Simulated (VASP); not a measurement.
# Hf6TiO16 (a cell with a defect) in VASP: a series of runs

Hf6TiO16 (a cell with a defect) is run at these levels: PBE; tasks: single point.

Program: VASP 6.6.1. These are calculated values, not measurements. Logs are shortened: lines on timing, memory, paths and dates and some standing lists are left out, and cuts for length are marked.

## 1. The cell of the first run

The cell holds a defect, 23 atoms: a = 7.192 Å, b = 7.352 Å, c = 7.330 Å, α = 58.66°, β = 60.82°, γ = 60.52°.

## 2. Single point, PBE

File INCAR:

```
SYSTEM = Hf6TiO16
ALGO = Normal
EDIFF = 1E-6
ENCUT = 520
GGA = PE
GGA_COMPAT = .FALSE.
ISIF = 2
ISMEAR = -1
LASPH = .TRUE.
LCHARG = .FALSE.
LREAL = .FALSE.
LWAVE = .FALSE.
NBANDS = 101
NELECT = 172.0
NELM = 120
PREC = Accurate
SIGMA = 0.01
```

File KPOINTS:

```
Automatic mesh
0
Gamma
  2 2 2
  0.5 0.5 0.5
```

File POSCAR:

```
Hf6TiO16
1.0
    0.0000000000      5.0697034800      5.1017273300
    5.2943205200      0.0000000000      5.1017273300
    5.2943205200      5.0697034800      0.0000000000
Hf Ti O
6 1 16
Direct
    0.2310520600      0.0256578800      0.0054713300
    0.7730252800      0.9820557000      0.4874925600
    0.2289266000      0.0288118500      0.4926205700
    0.7079095800      0.5421740900      0.0138309400
    0.2309370300      0.4932957400      0.4829179900
    0.7325279700      1.0139324900      0.9759739300
    0.2765734000      0.4563470600      0.9820537000
    0.0059956600      0.3052647800      0.0896375400
    0.5460676800      0.8956788100      0.4825806000
    0.3488272000      0.3818009700      0.7405799800
    0.9180494800      0.9678617000      0.1470432100
    0.1705398800      0.3760010200      0.3117602800
    0.5765898300      0.9152296500      0.8238667400
    0.3586768600      0.6750127300      0.1448531400
    0.8687865100      0.1033614900      0.6421206000
    0.1293888600      0.8526562700      0.4171334900
    0.5875188700      0.3672683400      0.9471573300
    0.3967763300      0.0738049100      0.1396290300
    0.8991516600      0.5969453100      0.6802892800
    0.1737109400      0.1697800400      0.7079279000
    0.7682419200      0.6911546100      0.1337359500
    0.1947686700      0.7478959400      0.8193371400
    0.5816591700      0.3031441000      0.3611309800
```

Potentials or basis: VASP PAW PBE potentials, release 64 (Hf_pv, Ti_sv, O).

Command:

```bash
$ cat potpaw_PBE.64/Hf_pv/POTCAR potpaw_PBE.64/Ti_sv/POTCAR potpaw_PBE.64/O/POTCAR > POTCAR
$ mpirun -np 1 vasp_std > vasp.out
```

OUTCAR:

```text
SYSTEM = Hf6TiO16
   EDIFF = 1E-6
   ENCUT = 520
   GGA = PE
   ISIF = 2
   ISMEAR = -1
   LASPH = .TRUE.
   LREAL = .FALSE.
   NELECT = 172.0
   NELM = 120
   PREC = Accurate

 ion  position               nearest neighbor table
   1  0.231  0.026  0.005-  20 2.02   8 2.07  14 2.09  18 2.11  13 2.13  11 2.13  16 2.46  10 2.58
                             7 3.25   2 3.46   6 3.47   4 3.52   3 3.58   5 3.58   5 3.65   6 3.74
   2  0.773  0.982  0.487-  23 2.02   9 2.04  13 2.08  16 2.14  11 2.23  15 2.23  19 2.32   1 3.46
                             3 3.48   5 3.48   4 3.51   6 3.57   3 3.74   4 3.75   6 3.78   5 3.86
   3  0.229  0.029  0.493-   9 1.97  20 2.10  12 2.10  16 2.13  15 2.16  18 2.17  22 2.20   5 3.39
                             2 3.48   1 3.58   6 3.60   2 3.74   1 3.75   6 3.76
   4  0.708  0.542  0.014-  21 2.00  19 2.07  14 2.10   8 2.10  17 2.19  23 2.25  13 2.26   6 3.42
                             5 3.49   2 3.51   1 3.52   2 3.75   1 3.81
   5  0.231  0.493  0.483-  10 2.06  14 2.08  19 2.09  12 2.13  23 2.18  20 2.18  16 2.21   3 3.39
                             2 3.48   4 3.49   1 3.58   1 3.65   2 3.86
   6  0.733  0.014  0.976-  21 1.97  15 2.00  18 2.04  11 2.05  17 2.20  13 2.43  22 2.90   7 3.29
                             4 3.42   1 3.47   2 3.57   3 3.60   1 3.74   3 3.76   2 3.78
   7  0.277  0.456  0.982-  22 1.77  10 1.88  17 1.92  12 1.98  18 2.28   8 2.32   1 3.25   6 3.29

   8  0.006  0.305  0.090-   1 2.07   4 2.10   7 2.32
   9  0.546  0.896  0.483-   3 1.97   2 2.04
  10  0.349  0.382  0.741-   7 1.88   5 2.06   1 2.58
  11  0.918  0.968  0.147-   6 2.05   1 2.13   2 2.23
  12  0.171  0.376  0.312-   7 1.98   3 2.10   5 2.13
  13  0.577  0.915  0.824-   2 2.08   1 2.13   4 2.26   6 2.43
  14  0.359  0.675  0.145-   5 2.08   1 2.09   4 2.10
  15  0.869  0.103  0.642-   6 2.00   3 2.16   2 2.23
  16  0.129  0.853  0.417-   3 2.13   2 2.14   5 2.21   1 2.46
  17  0.588  0.367  0.947-   7 1.92   4 2.19   6 2.20
  18  0.397  0.074  0.140-   6 2.04   1 2.11   3 2.17   7 2.28
  19  0.899  0.597  0.680-   4 2.07   5 2.09   2 2.32
  20  0.174  0.170  0.708-   1 2.02   3 2.10   5 2.18
  21  0.768  0.691  0.134-   6 1.97   4 2.00
  22  0.195  0.748  0.819-   7 1.77   3 2.20   6 2.90
  23  0.582  0.303  0.361-   2 2.02   5 2.18   4 2.25

  LATTYP: Found a face centered orthorhombic cell.
 ALAT       =    10.1394069600
 B/A-ratio  =     1.0063167107
 C/A-ratio  =     1.0443057549

  Lattice vectors:

 A1 = (  -5.2943205200,   0.0000000000,  -5.1017273300)
 A2 = (  -5.2943205200,   5.0697034800,   0.0000000000)
 A3 = (   0.0000000000,   5.0697034800,  -5.1017273300)

Analysis of symmetry for initial positions (statically):
=====================================================================
 Subroutine PRICEL returns:
 Original cell was already a primitive cell.

 Routine SETGRP: Setting up the symmetry group for a
 face centered orthorhombic supercell.

 Subroutine GETGRP returns: Found  1 space group operations
 (whereof  1 operations were pure point group operations)
 out of a pool of  8 trial point group operations.

The static configuration has the point symmetry C_1 .

Analysis of symmetry for dynamics (positions and initial velocities):
=====================================================================
 Subroutine PRICEL returns:
 Original cell was already a primitive cell.

 Routine SETGRP: Setting up the symmetry group for a
 face centered orthorhombic supercell.

 Subroutine GETGRP returns: Found  1 space group operations
 (whereof  1 operations were pure point group operations)
 out of a pool of  8 trial point group operations.

The dynamic configuration has the point symmetry C_1 .

 Subroutine INISYM returns: Found  1 space group operations
 (whereof  1 operations are pure point group operations),
 and found     1 'primitive' translations

----------------------------------------------------------------------------------------

                                     Primitive cell

  volume of cell :     273.8672

  direct lattice vectors                    reciprocal lattice vectors
     0.000000000  5.069703480  5.101727330    -0.094440825  0.098625097  0.098006022
     5.294320520  0.000000000  5.101727330     0.094440825 -0.098625097  0.098006022
     5.294320520  5.069703480  0.000000000     0.094440825  0.098625097 -0.098006022

  length of vectors
     7.192323347  7.352377270  7.330192572     0.168080813  0.168080813  0.168080813

  position of ions in fractional coordinates (direct lattice)
     0.231052060  0.025657880  0.005471330
     0.773025280  0.982055700  0.487492560
[... 54 lines left out ...]
 generate k-points for:    2    2    2

 Generating k-lattice:

  Cartesian coordinates                     Fractional coordinates (reciprocal lattice)
    -0.047220413  0.049312549  0.049003011     0.500000000 -0.000000000  0.000000000
[... 32 lines left out ...]
   NGXF,Y,Z  is equivalent  to a cutoff of  24.96, 25.32, 25.40 a.u.
 SYSTEM =  Hf6TiO16
   PREC   = accura    normal or accurate (medium, high low for compatibility)
   ISTART =      0    job   : 0-new  1-cont  2-samecut
   ICHARG =      2    charge: 1-file 2-atom 10-const
   ISPIN  =      1    spin polarized calculation?
   LNONCOLLINEAR =      F non collinear calculations
   LSORBIT =      F    spin-orbit coupling
   LASPH  =      T    aspherical Exc in radial PAW
   ENCUT  =  520.0 eV  38.22 Ry    6.18 a.u.  13.37 13.67 13.63*2*pi/ulx,y,z
   NELM   =    120;   NELMIN=  2; NELMDL= -5     # of ELM steps
   EDIFF  = 0.1E-05   stopping-criterion for ELM
   LREAL  =      F    real-space projection
   EDIFFG = 0.1E-04   stopping-criterion for IOM
   NSW    =      0    number of steps for IOM
   IBRION =     -1    ionic relax: 0-MD 1-quasi-New 2-CG
   NFREE  =      0    steps in history (QN), initial steepest desc. (CG)
   ISIF   =      2    stress and relaxation
   ISYM   =      2    0-nonsym 1-usesym 2-fastsym
   POTIM  = 0.5000    time-step for ionic-motion
   TEBEG  =    0.0;   TEEND  =   0.0 temperature during run
   PSTRESS=    0.0 pullay stress
   NELECT =     172.0000    total number of electrons
   NUPDOWN=      -1.0000    fix difference up-down
   EMIN   =  10.00;   EMAX   =-10.00  energy-range for DOS
   EFERMI =   0.00;   METHOD = LEGACY
   ISMEAR =    -1;   SIGMA  =   0.01  broadening in eV -4-tet -1-fermi 0-gaus
   EFERMI_NEDOS =   21; number of points for ismear=-14 and -15
   IALGO  =     38    algorithm
   IMIX   =      4    mixing-type and parameters
     AMIX     =   0.40;   BMIX     =  1.00
     AMIX_MAG =   1.60;   BMIX_MAG =  1.00
  volume/ion in A,a.u.               =      11.91        80.35
  Fermi-wavevector in a.u.,A,eV,Ry     =   1.401967  2.649333 26.742388  1.965510
  Thomas-Fermi vector in A             =   2.524775
   LORBIT       =      0    0 simple, 1 ext, 2 COOP (PROOUT), +10 PAW based schemes
   GGA     = PE    functional components
   LHFCALC =     F    Hartree Fock is set to
   AEXX    =    0.0000 exact exchange contribution
   IVDW    =     0    specifies the selected vdW correction
   LEPSILON=     F    determine dielectric tensor
   LRPA    =     F    only Hartree local field effects (RPA)
 non-spin polarized calculation
  energy-cutoff  :      520.00
  volume of cell :      273.87
 maximum number of plane-waves:      7389
 NGX is ok and might be reduce to    54
   NGX = 27   NGY = 27   NGZ = 27

 number of electron     172.0000005 magnetization

 Free energy of the ion-electron system (eV)
  ---------------------------------------------------
  ext. energy  EPLUGINS =         0.00000000
  ---------------------------------------------------
  free energy    TOTEN  =      -203.60442577 eV

  energy without entropy =     -203.60442577  energy(sigma->0) =     -203.60442577

 E-fermi :   3.1396     XC(G=0): -11.1350

 val. band max:        2.7418648477   @ k =   0.0000  -0.2500  -0.0000
 cond. band min:       6.0330776994   @ k =   0.5000   0.2500  -0.0000
 fundamental gap:      3.2912128517
 Fermi energy:         3.1396297897

 k-point     1 :       0.2500    0.2500    0.2500
  band No.  band energies     occupation
      1     -53.6739      2.00000
      2     -30.0614      2.00000
      3     -29.9495      2.00000
      4     -29.9389      2.00000
      5     -27.1207      2.00000
      6     -27.1050      2.00000
[... 1605 lines left out ...]
     97       8.3442      0.00000
     98       8.4856      0.00000
 [bands above 98 left out]

------------------------ aborting loop because EDIFF is reached ----------------------------------------

  FORCE on cell =-STRESS in cart. coord.  units (eV):
  Direction    XX          YY          ZZ          XY          YZ          ZX
  --------------------------------------------------------------------------------------
  -------------------------------------------------------------------------------------
  Total       40.9604800     29.7703996     37.9941559     -0.7270580      3.5029095      0.4111388
  in kB      239.6269126    174.1627281    222.2733295     -4.2534330     20.4927138      2.4052432
  external PRESSURE =     212.0209901 kB  Pullay stress =       0.0000000 kB

 VOLUME and BASIS-vectors are now :
 -----------------------------------------------------------------------------
  energy-cutoff  :      520.00
  volume of cell :      273.87
      direct lattice vectors                 reciprocal lattice vectors
     0.000000000  5.069703480  5.101727330    -0.094440825  0.098625097  0.098006022
     5.294320520  0.000000000  5.101727330     0.094440825 -0.098625097  0.098006022
     5.294320520  5.069703480  0.000000000     0.094440825  0.098625097 -0.098006022

 POSITION                                       TOTAL-FORCE (eV/Angst)
 -----------------------------------------------------------------------------------
      0.16481      1.19910      1.30966         0.200074      0.064754     -0.082472
      7.78026      6.39045      8.95394        -0.144119     -0.015722     -0.354873
      2.76063      3.65803      1.31491        -0.117434      0.169310     -0.125108
      2.94367      3.65901      6.37759         0.077804      0.210467     -0.266446
      5.16839      3.61903      3.69484        -0.181318      0.322599     -0.361930
      5.24088      8.66160      3.80824         0.068021      0.315378     -0.014340
[... 15 lines left out ...]
      8.29743      5.14122      4.80922         0.356582     -0.144781      0.100787
      3.51689      4.77967      4.51403         0.128424      0.032427      0.314050
 -----------------------------------------------------------------------------------
    total drift:                               -0.000155     -0.000380     -0.000113

  FREE ENERGIE OF THE ION-ELECTRON SYSTEM (eV)
  ---------------------------------------------------
  free  energy   TOTEN  =      -203.6044257697 eV

  energy  without entropy=     -203.6044257697  energy(sigma->0) =     -203.60442577
```

It took 31 min on 1 thread of Intel Xeon 8259CL, shared host; peak memory 0.62 GiB.

What came out:

```
Free energy   : -203.6044 eV
Largest force : 0.518 eV/Å
```

Forces on the atoms (eV/Å):
```
Hf   0.200  0.065 -0.082
Hf  -0.144 -0.016 -0.355
Hf  -0.117  0.169 -0.125
Hf   0.078  0.210 -0.266
Hf  -0.181  0.323 -0.362
Hf   0.068  0.315 -0.014
Ti  -0.371  0.148 -0.227
O   -0.035 -0.035  0.133
O    0.069 -0.050  0.111
O   -0.052 -0.204 -0.080
O    0.064 -0.115  0.120
O    0.220  0.022 -0.029
O   -0.083  0.011  0.191
O   -0.082 -0.186 -0.027
O   -0.048 -0.104  0.041
O    0.061  0.072  0.140
O   -0.074  0.067  0.054
O   -0.028 -0.231 -0.008
O    0.129 -0.239  0.324
O   -0.076  0.054  0.042
O   -0.081 -0.164  0.005
O    0.357 -0.145  0.101
O    0.128  0.032  0.314
```

Levels at points of the mesh, in eV from the Fermi level:
| k point | band 82 | band 83 | band 84 | band 85 | band 86 | band 87 | band 88 | band 89 | band 90 | band 91 |
| --- | --- | --- | --- | --- | --- | --- | --- | --- | --- | --- |
| (0.25, 0.25, 0.25) | -0.95 | -0.77 | -0.59 | -0.53 | -0.44 | 2.91 | 3.18 | 3.30 | 3.93 | 4.21 |

Caveat: the cell carries a net charge on a neutralising background, which shifts energy and pressure; the cell is charged against a uniform background, so pressure and absolute levels hang on convention; spin-orbit coupling is left out, which moves the levels of the heavy elements.

## 3. Single point, PBE

File INCAR:

```
PREC = Accurate
ENCUT = 520
EDIFF = 1E-6
ISMEAR = -1
SIGMA = 0.01
LREAL = False
LASPH = True
NELM = 120
ALGO = Normal
ISIF = 2
LWAVE = False
LCHARG = True
GGA = PE
LELF = True
LVHAR = True
NBANDS = 101
NELECT = 172.0
GGA_COMPAT = False
```

KPOINTS is that of step 2.

File POSCAR:

```
Hf6TiO16
1.0
    0.0000000000      5.0697034800      5.1017273300
    5.2943205200      0.0000000000      5.1017273300
    5.2943205200      5.0697034800      0.0000000000
Hf Ti O
6 1 16
Direct
    0.2579418300      0.0158026000      0.0082479200
    0.7866910100      0.9973492700      0.4668374800
    0.2106254600      0.0710578900      0.4666607000
    0.7293415100      0.5315501900      0.0169931100
    0.2238806800      0.5113166600      0.4471129100
    0.7923256500      0.9764867700      0.9501264200
    0.5478689100      0.5671327000      0.6747461000
    0.0018091200      0.2813158900      0.0831188800
    0.5352674900      0.8636266600      0.5142768700
    0.4014733700      0.4696496500      0.6361839000
    0.9202571900      0.9430078500      0.1614310300
    0.1356135400      0.3999627200      0.3209247000
    0.6141582600      0.9141862000      0.8139708100
    0.3762296300      0.6745953400      0.1097700200
    0.8547338600      0.1602816700      0.5861407300
    0.1368790300      0.8672162500      0.3929945900
    0.6550516200      0.3470216300      0.9025309100
    0.4251824000      0.0655276400      0.1319940700
    0.8886032700      0.6119318400      0.6524458600
    0.2215472300      0.1815452600      0.6934577600
    0.7520486100      0.6709948000      0.1677760200
    0.1283662500      0.8188520600      0.7977036700
    0.5749822600      0.2950882700      0.3309810500
```

Potentials or basis: VASP PAW PBE potentials, release 64 (Hf_pv, Ti_sv, O).

Command:

```bash
$ cat potpaw_PBE.64/Hf_pv/POTCAR potpaw_PBE.64/Ti_sv/POTCAR potpaw_PBE.64/O/POTCAR > POTCAR
$ mpirun -np 1 vasp_std > vasp.out
```

Wall time 33 min (1 thread of Intel Xeon 8259CL, shared host); peak memory 0.62 GiB.

The run converged. Its results:

| Property | Result |
| --- | --- |
| Free energy | -201.2131 eV |
| Largest force | 0.384 eV/Å |

Forces in eV/Å, atoms in the order of the input:
```
Hf   0.310  0.029 -0.064
Hf  -0.183 -0.099 -0.285
Hf  -0.136  0.056 -0.002
Hf  -0.198  0.092 -0.316
Hf  -0.152  0.105 -0.248
Hf   0.030  0.085 -0.292
Ti  -0.133 -0.044  0.096
O    0.043  0.004  0.148
O    0.181 -0.100  0.171
O   -0.053 -0.185 -0.227
O    0.058  0.030  0.067
O   -0.047  0.192 -0.009
O    0.000  0.109  0.177
O   -0.044 -0.162 -0.093
O    0.101  0.239  0.039
O    0.096  0.022  0.078
O    0.011  0.201 -0.099
O    0.084 -0.138  0.059
O    0.107  0.025  0.221
O   -0.070 -0.137 -0.081
O   -0.019 -0.102  0.191
O   -0.072 -0.222  0.174
O    0.087 -0.001  0.294
```

Levels at points of the mesh, in eV from the Fermi level:
```
           k point  band 82  band 83  band 84  band 85  band 86  band 87  band 88  band 89  band 90  band 91
(0.25, 0.25, 0.25)    -1.01    -0.90    -0.83    -0.66    -0.53     1.98     2.28     2.38     3.52     3.91
```

Caveat: the cell carries a net charge on a neutralising background, which shifts energy and pressure; the cell is charged against a uniform background, so pressure and absolute levels hang on convention; spin-orbit coupling is left out, which moves the levels of the heavy elements.

## 4. Single point, PBE

File INCAR:

```
SYSTEM = Hf6TiO16
ALGO = Normal
EDIFF = 1E-6
ENCUT = 520
GGA = PE
GGA_COMPAT = .FALSE.
ISIF = 2
ISMEAR = -1
LASPH = .TRUE.
LCHARG = .FALSE.
LREAL = .FALSE.
LWAVE = .FALSE.
NBANDS = 101
NELECT = 172.0
NELM = 120
PREC = Accurate
SIGMA = 0.01
```

KPOINTS is that of step 3.

File POSCAR:

```
Hf6TiO16
1.0
    0.0000000000      5.0697034800      5.1017273300
    5.2943205200      0.0000000000      5.1017273300
    5.2943205200      5.0697034800      0.0000000000
Hf Ti O
6 1 16
Direct
    0.2543086500      0.0181832600      0.0173054400
    0.7857790500      0.9928434000      0.4600641900
    0.2183423700      0.0677571200      0.4843719800
    0.7218450000      0.5300751900     -0.0117123400
    0.2454752200      0.5189693000      0.4517237000
    0.7688768700      1.0205787900      0.9333776300
    0.7131238400      0.5382543000      0.4911510900
   -0.0095245200      0.2896590000      0.0810802800
    0.5569030200      0.8298972400      0.5237587100
    0.4481931500      0.4910830900      0.5927295100
    0.9196409400      0.9392847700      0.1594984700
    0.0775008900      0.4144047100      0.3746598100
    0.6157869800      0.9129954600      0.8249080600
    0.3717035200      0.6730775800      0.1111534900
    0.8395561600      0.1812087500      0.5608346900
    0.1398511300      0.8790555900      0.3863822700
    0.7003083800      0.3515865900      0.8583915900
    0.4201596000      0.0816774300      0.1377566700
    0.9200395900      0.6225782400      0.6540849800
    0.2373189800      0.1787017800      0.6989694500
    0.7352817600      0.6588016200      0.1905189300
    0.0876955100      0.8557454700      0.7881699800
    0.5577710200      0.2792025800      0.3230073700
```

Command:

```bash
$ cat potpaw_PBE.64/Hf_pv/POTCAR potpaw_PBE.64/Ti_sv/POTCAR potpaw_PBE.64/O/POTCAR > POTCAR
$ mpirun -np 1 vasp_std > vasp.out
```

Run time: 34 min. Hardware: 1 thread of Intel Xeon 8259CL, shared host; peak memory 0.62 GiB.

The run converged. Its results:

- Free energy: -203.2101 eV
- Largest force: 0.578 eV/Å

Forces on the atoms (eV/Å):
```
Hf   0.354  0.134 -0.059
Hf  -0.081 -0.015 -0.284
Hf  -0.149  0.119 -0.210
Hf  -0.263  0.185 -0.202
Hf  -0.216  0.337 -0.417
Hf  -0.095  0.232 -0.329
Ti   0.067  0.194 -0.182
O    0.015 -0.136  0.129
O    0.085 -0.095  0.196
O    0.024 -0.213 -0.154
O    0.128 -0.003  0.077
O   -0.004  0.195  0.142
O   -0.021  0.087  0.174
O    0.106 -0.253 -0.072
O    0.030  0.007  0.138
O    0.012  0.019  0.218
O   -0.136 -0.017 -0.051
O    0.039 -0.330  0.052
O    0.232 -0.107  0.200
O   -0.081 -0.042  0.022
O   -0.170 -0.108  0.084
O    0.142 -0.150  0.239
O   -0.019 -0.039  0.288
```

Levels at points of the mesh, in eV from the Fermi level:
| k point | band 83 | band 84 | band 85 | band 86 | band 87 | band 88 | band 89 | band 90 |
| --- | --- | --- | --- | --- | --- | --- | --- | --- |
| (0.25, 0.25, 0.25) | -0.61 | -0.52 | -0.45 | -0.32 | 2.70 | 2.88 | 2.98 | 3.99 |

Caveat: the cell carries a net charge on a neutralising background, which shifts energy and pressure; the cell is charged against a uniform background, so pressure and absolute levels hang on convention; spin-orbit coupling is left out, which moves the levels of the heavy elements.
